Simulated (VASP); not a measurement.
# SrC2 (R-3m) in VASP: a series of runs

One crystal, SrC2, is run at these levels: PBEsol+D4; tasks: single point.

Everything below comes from runs of VASP 6.6.1. Logs are shortened: lines on timing, memory, paths and dates and some standing lists are left out, and cuts for length are marked.

**1. The structure**

Symmetry: R-3m, No. 166, trigonal system. The conventional cell has a = 4.932 Å, b = 4.932 Å, c = 6.779 Å, α = 90.00°, β = 90.00°, γ = 120.00°. Sr (site symmetry -3m) has 8 C at 2.77 to 2.89 Å as nearest neighbours. Around C (site symmetry 3m) lie 1 C at 1.24 Å.

The cell comes from a database or a generator and needn't be the stable form of this composition.

**2. Single point, PBEsol+D4**

INCAR

```
SYSTEM = SrC2
PREC = Accurate ; ENCUT = 520
EDIFF = 1E-6 ; ISMEAR = 0
SIGMA = 0.01 ; LREAL = .FALSE.
LASPH = .TRUE. ; NELM = 60
ALGO = Normal ; ISIF = 2
LWAVE = .FALSE. ; LCHARG = .FALSE.
GGA = PS ; IVDW = 13
NBANDS = 16
```

KPOINTS

```
Automatic mesh
0
G
  6 6 6
  0 0 0
```

POSCAR

```
SrC2
1.0
    2.4659414991      1.4237108587      2.2595720935
   -2.4659414991      1.4237108587      2.2595720935
    0.0000000000     -2.8474217174      2.2595720935
Sr C
1 2
Direct
    0.0000000000      0.0000000000      0.0000000000
    0.5915600000      0.5915600000      0.5915600000
    0.4084400000      0.4084400000      0.4084400000
```

Potentials or basis: VASP PAW PBE potentials, release 64 (Sr_sv, C).

Started as:

```sh
$ cat potpaw_PBE.64/Sr_sv/POTCAR potpaw_PBE.64/C/POTCAR > POTCAR
$ mpirun -np 1 vasp_std > vasp.out
```

OUTCAR:

```text
SYSTEM = SrC2
   PREC = Accurate
   ENCUT = 520
   EDIFF = 1E-6
   ISMEAR = 0
   LREAL = .FALSE.
   LASPH = .TRUE.
   NELM = 60
   ISIF = 2
   GGA = PS
   IVDW = 13

 ion  position               nearest neighbor table
   1  0.000  0.000  0.000-   2 2.77   3 2.77   2 2.89   3 2.89   2 2.89   2 2.89   3 2.89   3 2.89
                             2 3.34   3 3.34   3 3.34   2 3.34   3 3.34   2 3.34
   2  0.592  0.592  0.592-   3 1.24   1 2.77   1 2.89   1 2.89   1 2.89   1 3.34   1 3.34   1 3.34

   3  0.408  0.408  0.408-   2 1.24   1 2.77   1 2.89   1 2.89   1 2.89   1 3.34   1 3.34   1 3.34

  LATTYP: Found a trigonal (rhomboedric) cell.
 ALAT       =     3.6350359189
 COS(alpha) =     0.0795967973

  Lattice vectors:

 A1 = (   2.4659414991,   1.4237108587,   2.2595720935)
 A2 = (  -2.4659414991,   1.4237108587,   2.2595720935)
 A3 = (   0.0000000000,  -2.8474217174,   2.2595720935)

Analysis of symmetry for initial positions (statically):
=====================================================================
 Subroutine PRICEL returns:
 Original cell was already a primitive cell.

 Routine SETGRP: Setting up the symmetry group for a
 trigonal (rhombohedral) supercell.

 Subroutine GETGRP returns: Found 12 space group operations
 (whereof 12 operations were pure point group operations)
 out of a pool of 12 trial point group operations.

The static configuration has the point symmetry D_3d.

Analysis of symmetry for dynamics (positions and initial velocities):
=====================================================================
 Subroutine PRICEL returns:
 Original cell was already a primitive cell.

 Routine SETGRP: Setting up the symmetry group for a
 trigonal (rhombohedral) supercell.

 Subroutine GETGRP returns: Found 12 space group operations
 (whereof 12 operations were pure point group operations)
 out of a pool of 12 trial point group operations.

The dynamic configuration has the point symmetry D_3d.

 Subroutine INISYM returns: Found 12 space group operations
 (whereof 12 operations are pure point group operations),
 and found     1 'primitive' translations

----------------------------------------------------------------------------------------

                                     Primitive cell

  volume of cell :      47.5973

  direct lattice vectors                    reciprocal lattice vectors
     2.465941499  1.423710859  2.259572094     0.202762312  0.117064968  0.147520557
    -2.465941499  1.423710859  2.259572094    -0.202762312  0.117064968  0.147520557
     0.000000000 -2.847421717  2.259572094     0.000000000 -0.234129937  0.147520557
[... 91 lines left out ...]
   NFREE  =      0    steps in history (QN), initial steepest desc. (CG)
   ISIF   =      2    stress and relaxation
   ISYM   =      2    0-nonsym 1-usesym 2-fastsym
   POTIM  = 0.5000    time-step for ionic-motion
   TEBEG  =    0.0;   TEEND  =   0.0 temperature during run
   PSTRESS=    0.0 pullay stress
   NELECT =      18.0000    total number of electrons
   NUPDOWN=      -1.0000    fix difference up-down
   EMIN   =  10.00;   EMAX   =-10.00  energy-range for DOS
   EFERMI =   0.00;   METHOD = LEGACY
   ISMEAR =     0;   SIGMA  =   0.01  broadening in eV -4-tet -1-fermi 0-gaus
   EFERMI_NEDOS =   21; number of points for ismear=-14 and -15
   IALGO  =     38    algorithm
   IMIX   =      4    mixing-type and parameters
     AMIX     =   0.40;   BMIX     =  1.00
     AMIX_MAG =   1.60;   BMIX_MAG =  1.00
  volume/ion in A,a.u.               =      15.87       107.07
  Fermi-wavevector in a.u.,A,eV,Ry     =   1.183873  2.237195 19.069306  1.401554
  Thomas-Fermi vector in A             =   2.320098
   LORBIT       =      0    0 simple, 1 ext, 2 COOP (PROOUT), +10 PAW based schemes
   GGA     = PS    functional components
   LHFCALC =     F    Hartree Fock is set to
   AEXX    =    0.0000 exact exchange contribution
   IVDW    =    13    specifies the selected vdW correction
   LEPSILON=     F    determine dielectric tensor
   LRPA    =     F    only Hartree local field effects (RPA)
 non-spin polarized calculation
 Gauss-broadening in eV      SIGMA  =   0.01
  energy-cutoff  :      520.00
  volume of cell :       47.60
 maximum number of plane-waves:      1311
   NGX = 13   NGY = 13   NGZ = 13

 number of electron      17.9999999 magnetization

 Free energy of the ion-electron system (eV)
  ---------------------------------------------------
  ext. energy  EPLUGINS =         0.00000000
  ---------------------------------------------------
  free energy    TOTEN  =       -20.48204565 eV

  energy without entropy =      -20.48204565  energy(sigma->0) =      -20.48204565

 E-fermi :   2.3500     XC(G=0): -10.0796

 val. band max:        2.2236032398   @ k =  -0.3333   0.5000   0.3333
 cond. band min:       3.7548141646   @ k =   0.0000   0.0000   0.0000
 fundamental gap:      1.5312109248
 Fermi energy:         2.3499582502

 k-point     1 :       0.0000    0.0000    0.0000
  band No.  band energies     occupation
      1     -31.5419      2.00000
      2     -13.4308      2.00000
      3     -13.4308      2.00000
      4     -13.3214      2.00000
      5     -10.8514      2.00000
      6      -0.4179      2.00000
[... 433 lines left out ...]
      3     -13.7282      2.00000
      4     -13.4243      2.00000
      5     -10.3036      2.00000
      6      -2.0048      2.00000
[... 8 lines left out ...]
     15      10.8478      0.00000
     16      11.6346      0.00000

 [... further k-points ...]

------------------------ aborting loop because EDIFF is reached ----------------------------------------

  DFT-D4 for vdW energy calculation

  Edisp (eV):   -0.27550

  FORCE on cell =-STRESS in cart. coord.  units (eV):
  Direction    XX          YY          ZZ          XY          YZ          ZX
  --------------------------------------------------------------------------------------
  -------------------------------------------------------------------------------------
  Total      -0.31479    -0.31479     2.75309     0.00000     0.00000    -0.00000
  in kB     -10.59606   -10.59604    92.67202     0.00000     0.00000    -0.00000
  external pressure =       23.83 kB  Pullay stress =        0.00 kB

 VOLUME and BASIS-vectors are now :
 -----------------------------------------------------------------------------
  energy-cutoff  :      520.00
  volume of cell :       47.60
      direct lattice vectors                 reciprocal lattice vectors
     2.465941499  1.423710859  2.259572094     0.202762312  0.117064968  0.147520557
    -2.465941499  1.423710859  2.259572094    -0.202762312  0.117064968  0.147520557
     0.000000000 -2.847421717  2.259572094     0.000000000 -0.234129937  0.147520557

 POSITION                                       TOTAL-FORCE (eV/Angst)
 -----------------------------------------------------------------------------------
      0.00000      0.00000      0.00000        -0.000000     -0.000000      0.000000
      0.00000      0.00000      4.01002         0.000000      0.000000      1.881121
      0.00000      0.00000      2.76870         0.000000      0.000000     -1.881121
 -----------------------------------------------------------------------------------
    total drift:                                0.000000     -0.000000      0.000000

  FREE ENERGIE OF THE ION-ELECTRON SYSTEM (eV)
  ---------------------------------------------------
  free  energy   TOTEN  =       -20.7575441415 eV

  energy  without entropy=      -20.7575441415  energy(sigma->0) =      -20.75754414
```

OSZICAR:

```text
N       E                     dE             d eps       ncg     rms          rms(c)
DAV:   1     0.641651367320E+02    0.64165E+02   -0.90535E+03  1024   0.106E+03
DAV:   2    -0.197355399817E+02   -0.83901E+02   -0.80892E+02  1416   0.209E+02
DAV:   3    -0.231165868158E+02   -0.33810E+01   -0.33732E+01  1440   0.383E+01
DAV:   4    -0.231866350418E+02   -0.70048E-01   -0.70039E-01  1400   0.499E+00
DAV:   5    -0.231878379844E+02   -0.12029E-02   -0.12029E-02  1472   0.494E-01    0.148E+01
DAV:   6    -0.206758936109E+02    0.25119E+01   -0.41659E+00  1256   0.124E+01    0.121E+01
DAV:   7    -0.204832792393E+02    0.19261E+00   -0.14475E+00  1376   0.701E+00    0.799E+00
DAV:   8    -0.205001863985E+02   -0.16907E-01   -0.29662E-01  1248   0.303E+00    0.216E+00
DAV:   9    -0.204815415886E+02    0.18645E-01   -0.73461E-02  1312   0.141E+00    0.479E-01
DAV:  10    -0.204820886108E+02   -0.54702E-03   -0.43031E-03  1264   0.345E-01    0.245E-01
DAV:  11    -0.204820435313E+02    0.45080E-04   -0.62050E-04  1368   0.152E-01    0.437E-02
DAV:  12    -0.204820448737E+02   -0.13424E-05   -0.46766E-05  1272   0.470E-02    0.273E-02
DAV:  13    -0.204820456538E+02   -0.78017E-06   -0.21400E-06  1280   0.859E-03
   1 F= -.20757544E+02 E0= -.20757544E+02  d E =-.720198E-73
```

It took 17 s on 1 thread of Intel Xeon Platinum 8259CL at 2.50GHz (Skylake/Cascade Lake), shared host; peak memory 0.17 GiB.

Results:

```
Free energy                : -20.7575 eV
Pressure                   : 2.4 GPa
Largest force              : 1.881 eV/Å
Band gap on the k mesh     : 1.53 eV, indirect (least direct gap 2.46 eV)
Dispersion energy per atom : -0.092 eV
```

Forces on the atoms (eV/Å):
```
Sr   0.000  0.000  0.000
C    0.000  0.000  1.881
C    0.000  0.000 -1.881
```

Levels at points of the mesh, in eV from the valence-band top:
| k point | band 6 | band 7 | band 8 | band 9 | band 10 | band 11 | band 12 | band 13 |
| --- | --- | --- | --- | --- | --- | --- | --- | --- |
| (0.00, 0.00, 0.00) | -2.64 | -2.28 | -0.93 | -0.93 | 1.53 | 1.53 | 6.31 | 6.31 |
| (0.50, 0.00, 0.00) | -4.75 | -1.88 | -1.22 | -1.07 | 3.64 | 3.96 | 6.13 | 6.71 |
| (0.50, 0.50, 0.00) | -3.93 | -2.66 | -1.68 | -0.86 | 2.20 | 4.72 | 5.55 | 6.62 |
| (0.50, 0.50, 0.50) | -5.08 | -3.36 | -3.36 | -0.02 | 5.84 | 5.84 | 8.06 | 8.06 |

Caveat: the standard files for N, O and F lose accuracy on very short bonds; the PAW data sets were made with another functional, which shifts forces and pressure a little. A k mesh can miss the band edges.

(Part 1 of 2 ends here.)
